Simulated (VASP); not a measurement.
# NaLaS2 (R-3m) in VASP: single point with r2SCAN

Aim: the single point of NaLaS2 with r2SCAN.

Everything below comes from runs of VASP 6.6.1. Logs are shortened: lines on timing, memory, paths and dates and some standing lists are left out, and cuts for length are marked.

### 1 The cell of the first run

The structure is trigonal, space group R-3m (No. 166). The conventional cell has a = 4.217 Å, b = 4.217 Å, c = 19.851 Å, α = 90.00°, β = 90.00°, γ = 120.00°. Within 3.9 Å of Na (site symmetry -3m) lie 6 S at 2.99 Å. La (site symmetry -3m) has 6 S at 2.90 Å within 3.8 Å. S (site symmetry 3m) has 3 La at 2.90 Å and 3 Na at 2.99 Å within 3.8 Å.

### 2 Single point, r2SCAN

File POSCAR:

```
NaLaS2
1.0
    2.1085210000      1.2173551669      6.6171560000
   -2.1085210000      1.2173551669      6.6171560000
    0.0000000000     -2.4347103339      6.6171560000
Na La S
1 1 2
Direct
    0.5000000000      0.5000000000      0.5000000000
    0.0000000000      0.0000000000      0.0000000000
    0.7456320000      0.7456320000      0.7456320000
    0.2543680000      0.2543680000      0.2543680000
```

File INCAR.step1:

```
  PREC = Accurate
  ENCUT = 550
  ISMEAR = 0
  SIGMA = 0.01
  LREAL = False
  LASPH = True
  NELM = 200
  NBANDS = 23
  GGA = PE
  ALGO = Normal
  EDIFF = 1E-5
  LWAVE = True
  LCHARG = False
  GGA_COMPAT = False
  LMAXMIX = 6
```

File INCAR.step2:

```
  PREC = Accurate
  ENCUT = 550
  EDIFF = 1E-6
  ISMEAR = 0
  SIGMA = 0.01
  LREAL = False
  LASPH = True
  NELM = 200
  ALGO = Normal
  ISIF = 2
  LWAVE = False
  LCHARG = False
  METAGGA = R2SCAN
  LMIXTAU = True
  NBANDS = 23
  ISTART = 1
  GGA_COMPAT = False
  LMAXMIX = 6
```

File KPOINTS:

```
Automatic mesh
0
Gamma
  6 6 6
  0.5 0.5 0.5
```

Potentials or basis: VASP PAW PBE potentials, release 64 (Na_pv, La, S).

Started as:

```console
$ cat potpaw_PBE.64/Na_pv/POTCAR potpaw_PBE.64/La/POTCAR potpaw_PBE.64/S/POTCAR > POTCAR
$ cp INCAR.step1 INCAR
$ mpirun -np 1 vasp_std > vasp.out
$ cp INCAR.step2 INCAR
$ mpirun -np 1 vasp_std > vasp.out
```

OUTCAR:

```text
PREC = Accurate
   ENCUT = 550
   EDIFF = 1E-6
   ISMEAR = 0
   LREAL = False
   LASPH = True
   NELM = 200
   ISIF = 2
   METAGGA = R2SCAN
   ISTART = 1

 ion  position               nearest neighbor table
   1  0.500  0.500  0.500-
   2  0.000  0.000  0.000-   3 2.90   4 2.90   3 2.90   3 2.90   4 2.90   4 2.90
   3  0.746  0.746  0.746-   2 2.90   2 2.90   2 2.90
   4  0.254  0.254  0.254-   2 2.90   2 2.90   2 2.90

  LATTYP: Found a trigonal (rhomboedric) cell.
 ALAT       =     7.0508558302
 COS(alpha) =     0.8211445461

  Lattice vectors:

 A1 = (   2.1085210000,   1.2173551669,   6.6171560000)
 A2 = (  -2.1085210000,   1.2173551669,   6.6171560000)
 A3 = (   0.0000000000,  -2.4347103339,   6.6171560000)

Analysis of symmetry for initial positions (statically):
=====================================================================
 Subroutine PRICEL returns:
 Original cell was already a primitive cell.

 Routine SETGRP: Setting up the symmetry group for a
 trigonal (rhombohedral) supercell.

 Subroutine GETGRP returns: Found 12 space group operations
 (whereof 12 operations were pure point group operations)
 out of a pool of 12 trial point group operations.

The static configuration has the point symmetry D_3d.

Analysis of symmetry for dynamics (positions and initial velocities):
=====================================================================
 Subroutine PRICEL returns:
 Original cell was already a primitive cell.

 Routine SETGRP: Setting up the symmetry group for a
 trigonal (rhombohedral) supercell.

 Subroutine GETGRP returns: Found 12 space group operations
 (whereof 12 operations were pure point group operations)
 out of a pool of 12 trial point group operations.

The dynamic configuration has the point symmetry D_3d.

 Subroutine INISYM returns: Found 12 space group operations
 (whereof 12 operations are pure point group operations),
 and found     1 'primitive' translations

----------------------------------------------------------------------------------------

                                     Primitive cell

  volume of cell :     101.9102

  direct lattice vectors                    reciprocal lattice vectors
     2.108521000  1.217355167  6.617156000     0.237133043  0.136908826  0.050374108
    -2.108521000  1.217355167  6.617156000    -0.237133043  0.136908826  0.050374108
     0.000000000 -2.434710334  6.617156000     0.000000000 -0.273817652  0.050374108

  length of vectors
     7.050855830  7.050855830  7.050855830     0.278412746  0.278412746  0.278412746

  position of ions in fractional coordinates (direct lattice)
     0.500000000  0.500000000  0.500000000
     0.000000000  0.000000000  0.000000000
     0.745632000  0.745632000  0.745632000
     0.254368000  0.254368000  0.254368000

  ion indices of the primitive-cell ions
   primitive index   ion index
                 1           1
                 2           2
                 3           3
                 4           4

----------------------------------------------------------------------------------------

 KPOINTS: Automatic mesh

Automatic generation of k-mesh.
 Grid dimensions read from file:
 generate k-points for:    6    6    6

 Generating k-lattice:

  Cartesian coordinates                     Fractional coordinates (reciprocal lattice)
     0.039522174  0.022818138  0.008395685     0.166666667  0.000000000  0.000000000
    -0.039522174  0.022818138  0.008395685     0.000000000  0.166666667  0.000000000
     0.000000000 -0.045636275  0.008395685     0.000000000  0.000000000  0.166666667

  Length of vectors
     0.046402124  0.046402124  0.046402124

  Shift w.r.t. Gamma in fractional coordinates (k-lattice)
     0.500000000  0.500000000  0.500000000

 Subroutine IBZKPT returns following result:
 ===========================================

 Found     28 irreducible k-points:

 Following reciprocal coordinates:
            Coordinates               Weight
  0.083333  0.083333  0.083333      2.000000
  0.250000  0.083333  0.083333      6.000000
  0.416667  0.083333  0.083333      6.000000
 -0.416667  0.083333  0.083333      6.000000
 -0.250000  0.083333  0.083333      6.000000
 -0.083333  0.083333  0.083333      6.000000
[... 16 lines left out ...]
  0.416667  0.416667  0.250000      6.000000
 -0.416667  0.416667  0.250000     12.000000
 [... further k-points ...]
   k-points           NKPTS =     28   k-points in BZ     NKDIM =     28   number of bands    NBANDS=     23
   number of dos      NEDOS =    301   number of ions     NIONS =      4
   total plane-waves  NPLWV = 157464
   dimension x,y,z NGX =    54 NGY =   54 NGZ =   54
   dimension x,y,z NGXF=   108 NGYF=  108 NGZF=  108
   ions per type =               1   1   2
   NGX,Y,Z   is equivalent  to a cutoff of  12.73, 12.73, 12.73 a.u.
   NGXF,Y,Z  is equivalent  to a cutoff of  25.46, 25.46, 25.46 a.u.
 SYSTEM =  unknown system
   PREC   = accura    normal or accurate (medium, high low for compatibility)
   ISTART =      1    job   : 0-new  1-cont  2-samecut
   ICHARG =      0    charge: 1-file 2-atom 10-const
   ISPIN  =      1    spin polarized calculation?
   LNONCOLLINEAR =      F non collinear calculations
   LSORBIT =      F    spin-orbit coupling
   LASPH  =      T    aspherical Exc in radial PAW
   ENCUT  =  550.0 eV  40.42 Ry    6.36 a.u.  13.48 13.48 13.48*2*pi/ulx,y,z
   NELM   =    200;   NELMIN=  2; NELMDL=  0     # of ELM steps
   EDIFF  = 0.1E-05   stopping-criterion for ELM
   LREAL  =      F    real-space projection
   EDIFFG = 0.1E-04   stopping-criterion for IOM
   NSW    =      0    number of steps for IOM
   IBRION =     -1    ionic relax: 0-MD 1-quasi-New 2-CG
   NFREE  =      0    steps in history (QN), initial steepest desc. (CG)
   ISIF   =      2    stress and relaxation
   ISYM   =      2    0-nonsym 1-usesym 2-fastsym
   POTIM  = 0.5000    time-step for ionic-motion
   TEBEG  =    0.0;   TEEND  =   0.0 temperature during run
   PSTRESS=    0.0 pullay stress
   NELECT =      30.0000    total number of electrons
   NUPDOWN=      -1.0000    fix difference up-down
   EMIN   =  10.00;   EMAX   =-10.00  energy-range for DOS
   EFERMI =   0.00;   METHOD = LEGACY
   ISMEAR =     0;   SIGMA  =   0.01  broadening in eV -4-tet -1-fermi 0-gaus
   EFERMI_NEDOS =   21; number of points for ismear=-14 and -15
   IALGO  =     38    algorithm
   IMIX   =      4    mixing-type and parameters
     AMIX     =   0.40;   BMIX     =  1.00
     AMIX_MAG =   1.60;   BMIX_MAG =  1.00
  volume/ion in A,a.u.               =      25.48       171.93
  Fermi-wavevector in a.u.,A,eV,Ry     =   1.089037  2.057981 16.136531  1.186002
  Thomas-Fermi vector in A             =   2.225232
   LORBIT       =      0    0 simple, 1 ext, 2 COOP (PROOUT), +10 PAW based schemes
   METAGGA = R2SCAN    functional components
   LHFCALC =     F    Hartree Fock is set to
   AEXX    =    0.0000 exact exchange contribution
   IVDW    =     0    specifies the selected vdW correction
   LEPSILON=     F    determine dielectric tensor
   LRPA    =     F    only Hartree local field effects (RPA)
 non-spin polarized calculation
 Gauss-broadening in eV      SIGMA  =   0.01
  energy-cutoff  :      550.00
  volume of cell :      101.91
 maximum number of plane-waves:      3002
 NGX is ok and might be reduce to    54
   NGX = 27   NGY = 27   NGZ = 27

 number of electron      30.0000002 magnetization

 Free energy of the ion-electron system (eV)
  ---------------------------------------------------
  ext. energy  EPLUGINS =         0.00000000
  ---------------------------------------------------
  free energy    TOTEN  =       -57.87327680 eV

  energy without entropy =      -57.87327680  energy(sigma->0) =      -57.87327680

 E-fermi :   2.9660     XC(G=0):  -9.3526

 val. band max:        2.9231354559   @ k =  -0.0833   0.0833   0.0833
 cond. band min:       5.8886662939   @ k =  -0.4167  -0.4167   0.0833
 fundamental gap:      2.9655308380
 Fermi energy:         2.9659843150

 k-point     1 :       0.0833    0.0833    0.0833
  band No.  band energies     occupation
      1     -29.0142      2.00000
      2     -20.0634      2.00000
      3     -20.0460      2.00000
      4     -20.0460      2.00000
      5     -12.6741      2.00000
      6     -12.1368      2.00000
[... 15 lines left out ...]
     22       7.7412      0.00000
     23       7.8600      0.00000

 k-point     2 :       0.2500    0.0833    0.0833
  band No.  band energies     occupation
      1     -29.0037      2.00000
      2     -20.0628      2.00000
      3     -20.0482      2.00000
      4     -20.0465      2.00000
      5     -12.6087      2.00000
      6     -12.3482      2.00000
[... 15 lines left out ...]
     22       7.6608      0.00000
     23       7.6933      0.00000

 k-point     3 :       0.4167    0.0833    0.0833
  band No.  band energies     occupation
      1     -28.9827      2.00000
      2     -20.0616      2.00000
      3     -20.0526      2.00000
      4     -20.0475      2.00000
      5     -12.7308      2.00000
      6     -12.4439      2.00000
[... 15 lines left out ...]
     22       7.5706      0.00000
     23       7.7334      0.00000
[... 495 lines left out ...]
 k-point    23 :       0.4167    0.4167    0.2500
  band No.  band energies     occupation
      1     -29.0037      2.00000
      2     -20.0627      2.00000
      3     -20.0482      2.00000
      4     -20.0465      2.00000
      5     -12.6159      2.00000
      6     -12.3469      2.00000
[... 15 lines left out ...]
     22       7.6939      0.00000
     23       7.7430      0.00000

 k-point    24 :      -0.4167    0.4167    0.2500
  band No.  band energies     occupation
      1     -28.9880      2.00000
      2     -20.0619      2.00000
      3     -20.0511      2.00000
      4     -20.0476      2.00000
      5     -12.5924      2.00000
      6     -12.5126      2.00000
[... 15 lines left out ...]
     22       7.6208      0.00000
     23       7.8572      0.00000

 [... further k-points ...]

------------------------ aborting loop because EDIFF is reached ----------------------------------------

  FORCE on cell =-STRESS in cart. coord.  units (eV):
  Direction    XX          YY          ZZ          XY          YZ          ZX
  --------------------------------------------------------------------------------------
  -------------------------------------------------------------------------------------
  Total        0.0258333      0.0258333     -0.0338056      0.0000000      0.0000000      0.0000000
  in kB        0.4061369      0.4061369     -0.5314734      0.0000000      0.0000000      0.0000000
  external PRESSURE =       0.0936001 kB  Pullay stress =       0.0000000 kB

 VOLUME and BASIS-vectors are now :
 -----------------------------------------------------------------------------
  energy-cutoff  :      550.00
  volume of cell :      101.91
      direct lattice vectors                 reciprocal lattice vectors
     2.108521000  1.217355167  6.617156000     0.237133043  0.136908826  0.050374108
    -2.108521000  1.217355167  6.617156000    -0.237133043  0.136908826  0.050374108
     0.000000000 -2.434710334  6.617156000     0.000000000 -0.273817652  0.050374108

 POSITION                                       TOTAL-FORCE (eV/Angst)
 -----------------------------------------------------------------------------------
      0.00000     -0.00000      9.92573         0.000000      0.000000      0.000000
      0.00000      0.00000      0.00000         0.000000     -0.000000      0.000000
      0.00000     -0.00000     14.80189        -0.000000     -0.000000      0.006421
      0.00000     -0.00000      5.04958        -0.000000      0.000000     -0.006421
 -----------------------------------------------------------------------------------
    total drift:                               -0.000000     -0.000000      0.000000

  FREE ENERGIE OF THE ION-ELECTRON SYSTEM (eV)
  ---------------------------------------------------
  free  energy   TOTEN  =       -57.8732768030 eV

  energy  without entropy=      -57.8732768030  energy(sigma->0) =      -57.87327680
```

Wall time 13 min (1 thread of AMD EPYC 7R13 (Zen 3), shared host); peak memory 0.46 GiB.

What came out:

```yaml
Free_energy: -57.8733 eV
Pressure: 0.0 GPa
Largest_force: 0.006 eV/Å
Band_gap_on_the_k_mesh: 2.97 eV (least direct gap 3.39 eV)
```

Forces on the atoms (eV/Å):
```
Na   0.000  0.000  0.000
La   0.000  0.000  0.000
S    0.000  0.000  0.006
S    0.000  0.000 -0.006
```

Caveat: the PAW data sets were made with another functional, which shifts forces and pressure a little; spin-orbit coupling is left out, which moves the levels of the heavy elements; a shifted mesh leaves out Γ, where band edges can lie.
